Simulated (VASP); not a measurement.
# CsCoCl3 (P6_3/mmc) in VASP: single point with r2SCAN

Aim: the single point of CsCoCl3 with r2SCAN.

Program: VASP 6.6.1. These are calculated values, not measurements. Logs are shortened: lines on timing, memory, paths and dates and some standing lists are left out, and cuts for length are marked.

### 1 The cell of the first run

It takes space group P6_3/mmc (No. 194, hexagonal). The conventional cell has a = 7.202 Å, b = 7.202 Å, c = 6.032 Å, α = 90.00°, β = 90.00°, γ = 120.00°. Cs (site symmetry -6m2) has 12 Cl at 3.60 to 3.75 Å and 6 Co at 4.42 Å within 4.7 Å. Co (site symmetry -3m) has 6 Cl at 2.45 Å and 2 Co at 3.02 Å within 3.2 Å. Within 3.2 Å of Cl (site symmetry mm2) lie 2 Co at 2.45 Å.

### 2 Single point, r2SCAN

Input file POSCAR:

```
CsCoCl3
1.0
    7.2019000000      0.0000000000      0.0000000000
   -3.6009500000      6.2370283600      0.0000000000
    0.0000000000      0.0000000000      6.0315000000
Cs Co Cl
2 2 6
Direct
    0.3333333300      0.6666666700      0.7500000000
    0.6666666700      0.3333333300      0.2500000000
    0.0000000000      0.0000000000      0.0000000000
    0.0000000000      0.0000000000      0.5000000000
    0.1545000000      0.8455000000      0.2500000000
    0.3090000000      0.1545000000      0.7500000000
    0.1545000000      0.3090000000      0.2500000000
    0.8455000000      0.1545000000      0.7500000000
    0.6910000000      0.8455000000      0.2500000000
    0.8455000000      0.6910000000      0.7500000000
```

Input file INCAR.step1:

```
  ALGO = Normal
  EDIFF = 1E-4
  ENCUT = 520
  GGA = PE
  ISMEAR = -1
  LASPH = True
  LCHARG = False
  LREAL = False
  LWAVE = True
  NBANDS = 50
  NELM = 60
  PREC = Accurate
  SIGMA = 0.05
```

Input file INCAR.step2:

```
  ALGO = Normal
  EDIFF = 1E-6
  ENCUT = 520
  ISIF = 2
  ISMEAR = -1
  ISTART = 1
  LASPH = True
  LCHARG = False
  LMIXTAU = True
  LREAL = False
  LWAVE = False
  METAGGA = R2SCAN
  NBANDS = 50
  NELM = 60
  PREC = Accurate
  SIGMA = 0.05
```

Input file KPOINTS:

```
k-points
0
Gamma
  5 5 5
```

Potentials or basis: VASP PAW PBE potentials, release 64 (Cs_sv, Co, Cl).

On the command line:

```
$ cat potpaw_PBE.64/Cs_sv/POTCAR potpaw_PBE.64/Co/POTCAR potpaw_PBE.64/Cl/POTCAR > POTCAR
$ cp INCAR.step1 INCAR
$ mpirun -np 1 vasp_std > vasp.out
$ cp INCAR.step2 INCAR
$ mpirun -np 1 vasp_std > vasp.out
```

OUTCAR:

```text
EDIFF = 1E-6
   ENCUT = 520
   ISIF = 2
   ISMEAR = -1
   ISTART = 1
   LASPH = True
   LREAL = False
   METAGGA = R2SCAN
   NELM = 60
   PREC = Accurate

 ion  position               nearest neighbor table
   1  0.333  0.667  0.750-
   2  0.667  0.333  0.250-
   3  0.000  0.000  0.000-   5 2.45   6 2.45   8 2.45   9 2.45   7 2.45  10 2.45   4 3.02   4 3.02

   4  0.000  0.000  0.500-   5 2.45   6 2.45   8 2.45   9 2.45   7 2.45  10 2.45   3 3.02   3 3.02

   5  0.154  0.846  0.250-   3 2.45   4 2.45
   6  0.309  0.154  0.750-   3 2.45   4 2.45
   7  0.154  0.309  0.250-   3 2.45   4 2.45
   8  0.846  0.154  0.750-   3 2.45   4 2.45
   9  0.691  0.846  0.250-   3 2.45   4 2.45
  10  0.846  0.691  0.750-   3 2.45   4 2.45

  LATTYP: Found a hexagonal cell.
 ALAT       =     7.2019000000
 C/A-ratio  =     0.8374873297

  Lattice vectors:

 A1 = (   7.2019000000,   0.0000000000,   0.0000000000)
 A2 = (  -3.6009500000,   6.2370283600,   0.0000000000)
 A3 = (   0.0000000000,   0.0000000000,   6.0315000000)

Analysis of symmetry for initial positions (statically):
=====================================================================
 Subroutine PRICEL returns:
 Original cell was already a primitive cell.

 Routine SETGRP: Setting up the symmetry group for a
 hexagonal supercell.

 Subroutine GETGRP returns: Found 24 space group operations
 (whereof 12 operations were pure point group operations)
 out of a pool of 24 trial point group operations.

The static configuration has the point symmetry D_3d.
 The point group associated with its full space group is D_6h.

Analysis of symmetry for dynamics (positions and initial velocities):
=====================================================================
 Subroutine PRICEL returns:
 Original cell was already a primitive cell.

 Routine SETGRP: Setting up the symmetry group for a
 hexagonal supercell.

 Subroutine GETGRP returns: Found 24 space group operations
 (whereof 12 operations were pure point group operations)
 out of a pool of 24 trial point group operations.

The dynamic configuration has the point symmetry D_3d.
 The point group associated with its full space group is D_6h.

 Subroutine INISYM returns: Found 24 space group operations
[... 105 lines left out ...]
   EDIFFG = 0.1E-04   stopping-criterion for IOM
   NSW    =      0    number of steps for IOM
   IBRION =     -1    ionic relax: 0-MD 1-quasi-New 2-CG
   NFREE  =      0    steps in history (QN), initial steepest desc. (CG)
   ISIF   =      2    stress and relaxation
   ISYM   =      2    0-nonsym 1-usesym 2-fastsym
   POTIM  = 0.5000    time-step for ionic-motion
   TEBEG  =    0.0;   TEEND  =   0.0 temperature during run
   PSTRESS=    0.0 pullay stress
   NELECT =      78.0000    total number of electrons
   NUPDOWN=      -1.0000    fix difference up-down
   EMIN   =  10.00;   EMAX   =-10.00  energy-range for DOS
   EFERMI =   0.00;   METHOD = LEGACY
   ISMEAR =    -1;   SIGMA  =   0.05  broadening in eV -4-tet -1-fermi 0-gaus
   EFERMI_NEDOS =   21; number of points for ismear=-14 and -15
   IALGO  =     38    algorithm
   IMIX   =      4    mixing-type and parameters
     AMIX     =   0.40;   BMIX     =  1.00
     AMIX_MAG =   1.60;   BMIX_MAG =  1.00
  volume/ion in A,a.u.               =      27.09       182.83
  Fermi-wavevector in a.u.,A,eV,Ry     =   1.080993  2.042781 15.899039  1.168546
  Thomas-Fermi vector in A             =   2.216998
   LORBIT       =      0    0 simple, 1 ext, 2 COOP (PROOUT), +10 PAW based schemes
   METAGGA = R2SCAN    functional components
   LHFCALC =     F    Hartree Fock is set to
   AEXX    =    0.0000 exact exchange contribution
   IVDW    =     0    specifies the selected vdW correction
   LEPSILON=     F    determine dielectric tensor
   LRPA    =     F    only Hartree local field effects (RPA)
 non-spin polarized calculation
  energy-cutoff  :      520.00
  volume of cell :      270.93
 maximum number of plane-waves:      7331
 NGX is ok and might be reduce to    54
   NGX = 27   NGY = 27   NGZ = 23

 number of electron      78.0000010 magnetization

 Free energy of the ion-electron system (eV)
  ---------------------------------------------------
  ext. energy  EPLUGINS =         0.00000000
  ---------------------------------------------------
  free energy    TOTEN  =      -125.56639175 eV

  energy without entropy =     -125.43868707  energy(sigma->0) =     -125.50253941

 E-fermi :   2.6169     XC(G=0):  -9.0644

 val. band max:        2.6137289839   @ k =   0.0000   0.0000   0.2000
 cond. band min:       2.6174960437   @ k =   0.2000   0.2000   0.2000
 fundamental gap:      0.0037670598
 Fermi energy:         2.6169275375

 k-point     1 :       0.0000    0.0000    0.0000
  band No.  band energies     occupation
      1     -19.4627      2.00000
      2     -19.4372      2.00000
      3     -14.3120      2.00000
      4     -13.7517      2.00000
      5     -13.6769      2.00000
      6     -13.6769      2.00000
[... 784 lines left out ...]
     49       8.6432      0.00000
     50       8.8789      0.00000

------------------------ aborting loop because EDIFF is reached ----------------------------------------

  FORCE on cell =-STRESS in cart. coord.  units (eV):
  Direction    XX          YY          ZZ          XY          YZ          ZX
  --------------------------------------------------------------------------------------
  -------------------------------------------------------------------------------------
  Total       -4.6092610     -4.6092610     -7.5882551      0.0000000      0.0000000      0.0000000
  in kB      -27.2578592    -27.2578592    -44.8747835      0.0000000      0.0000000      0.0000000
  external PRESSURE =     -33.1301673 kB  Pullay stress =       0.0000000 kB

 VOLUME and BASIS-vectors are now :
 -----------------------------------------------------------------------------
  energy-cutoff  :      520.00
  volume of cell :      270.93
      direct lattice vectors                 reciprocal lattice vectors
     7.201900000  0.000000000  0.000000000     0.138852247  0.080166382  0.000000000
    -3.600950000  6.237028360  0.000000000     0.000000000  0.160332765  0.000000000
     0.000000000  0.000000000  6.031500000     0.000000000  0.000000000  0.165796236

 POSITION                                       TOTAL-FORCE (eV/Angst)
 -----------------------------------------------------------------------------------
     -0.00000      4.15802      4.52363         0.000000      0.000000     -0.000000
      3.60095      2.07901      1.50788         0.000000      0.000000     -0.000000
      0.00000      0.00000      0.00000         0.000000      0.000000     -0.000000
      0.00000      0.00000      3.01575         0.000000      0.000000     -0.000000
     -1.93191      5.27341      1.50788        -0.669507      0.386540     -0.000000
      1.66904      0.96362      4.52363        -0.669507     -0.386540      0.000000
      0.00000      1.92724      1.50788         0.000000     -0.773080     -0.000000
      5.53286      0.96362      4.52363         0.669507     -0.386540     -0.000000
      1.93191      5.27341      1.50788         0.669507      0.386540     -0.000000
      3.60095      4.30979      4.52363         0.000000      0.773080     -0.000000
 -----------------------------------------------------------------------------------
    total drift:                               -0.000044      0.000025      0.000000

  FREE ENERGIE OF THE ION-ELECTRON SYSTEM (eV)
  ---------------------------------------------------
  free  energy   TOTEN  =      -125.5663917509 eV

  energy  without entropy=     -125.4386870717  energy(sigma->0) =     -125.50253941
```

OSZICAR.step1:

```text
N       E                     dE             d eps       ncg     rms          rms(c)
DAV:   1     0.719706657923E+03    0.71971E+03   -0.32092E+04  1500   0.140E+03
DAV:   2     0.643899683903E+02   -0.65532E+03   -0.61265E+03  1668   0.318E+02
DAV:   3    -0.364073090311E+02   -0.10080E+03   -0.98936E+02  1872   0.141E+02
DAV:   4    -0.402640360606E+02   -0.38567E+01   -0.38313E+01  1840   0.323E+01
DAV:   5    -0.404362915205E+02   -0.17226E+00   -0.17208E+00  2126   0.655E+00    0.147E+01
DAV:   6    -0.419409815517E+02   -0.15047E+01   -0.43811E+01  1980   0.504E+01    0.230E+01
DAV:   7    -0.369990204965E+02    0.49420E+01   -0.13086E+01  1964   0.686E+01    0.707E+00
DAV:   8    -0.371825703024E+02   -0.18355E+00   -0.27323E+00  1968   0.652E+00    0.196E+00
DAV:   9    -0.371753341610E+02    0.72361E-02   -0.21263E-01  2158   0.273E+00    0.706E-01
DAV:  10    -0.371758947573E+02   -0.56060E-03   -0.23044E-02  2224   0.131E+00    0.339E-01
DAV:  11    -0.371765759203E+02   -0.68116E-03   -0.49245E-03  1998   0.484E-01    0.163E-01
DAV:  12    -0.371766183458E+02   -0.42426E-04   -0.26654E-04  1528   0.111E-01
   1 F= -.37176618E+02 E0= -.37107805E+02  d E =-.137626E+00
```

It took 15 min on 1 thread of Intel Xeon (Emerald Rapids), shared host; peak memory 0.5 GiB.

Results:

- Free energy: -125.5664 eV
- Pressure: -3.3 GPa
- Largest force: 0.773 eV/Å
- Band gap on the k mesh: zero (bands 39 and 40 overlap by 0.18 eV)

Forces in eV/Å, atoms in the order of the input:
```
Cs   0.000  0.000  0.000
Cs   0.000  0.000  0.000
Co   0.000  0.000  0.000
Co   0.000  0.000  0.000
Cl  -0.670  0.387  0.000
Cl  -0.670 -0.387  0.000
Cl   0.000 -0.773  0.000
Cl   0.670 -0.387  0.000
Cl   0.670  0.387  0.000
Cl   0.000  0.773  0.000
```

Stress tensor (GPa, compression positive):
```
-2.73  0.00  0.00
 0.00 -2.73  0.00
 0.00  0.00 -4.49
```

Caveat: the cell stands under tension; the PAW data sets were made with another functional, which shifts forces and pressure a little; spin-orbit coupling is left out, which moves the levels of the heavy elements; the run has no spin polarisation; semilocal functionals often make such compounds metallic where correlation or magnetic order opens a gap, which also shifts bond lengths.
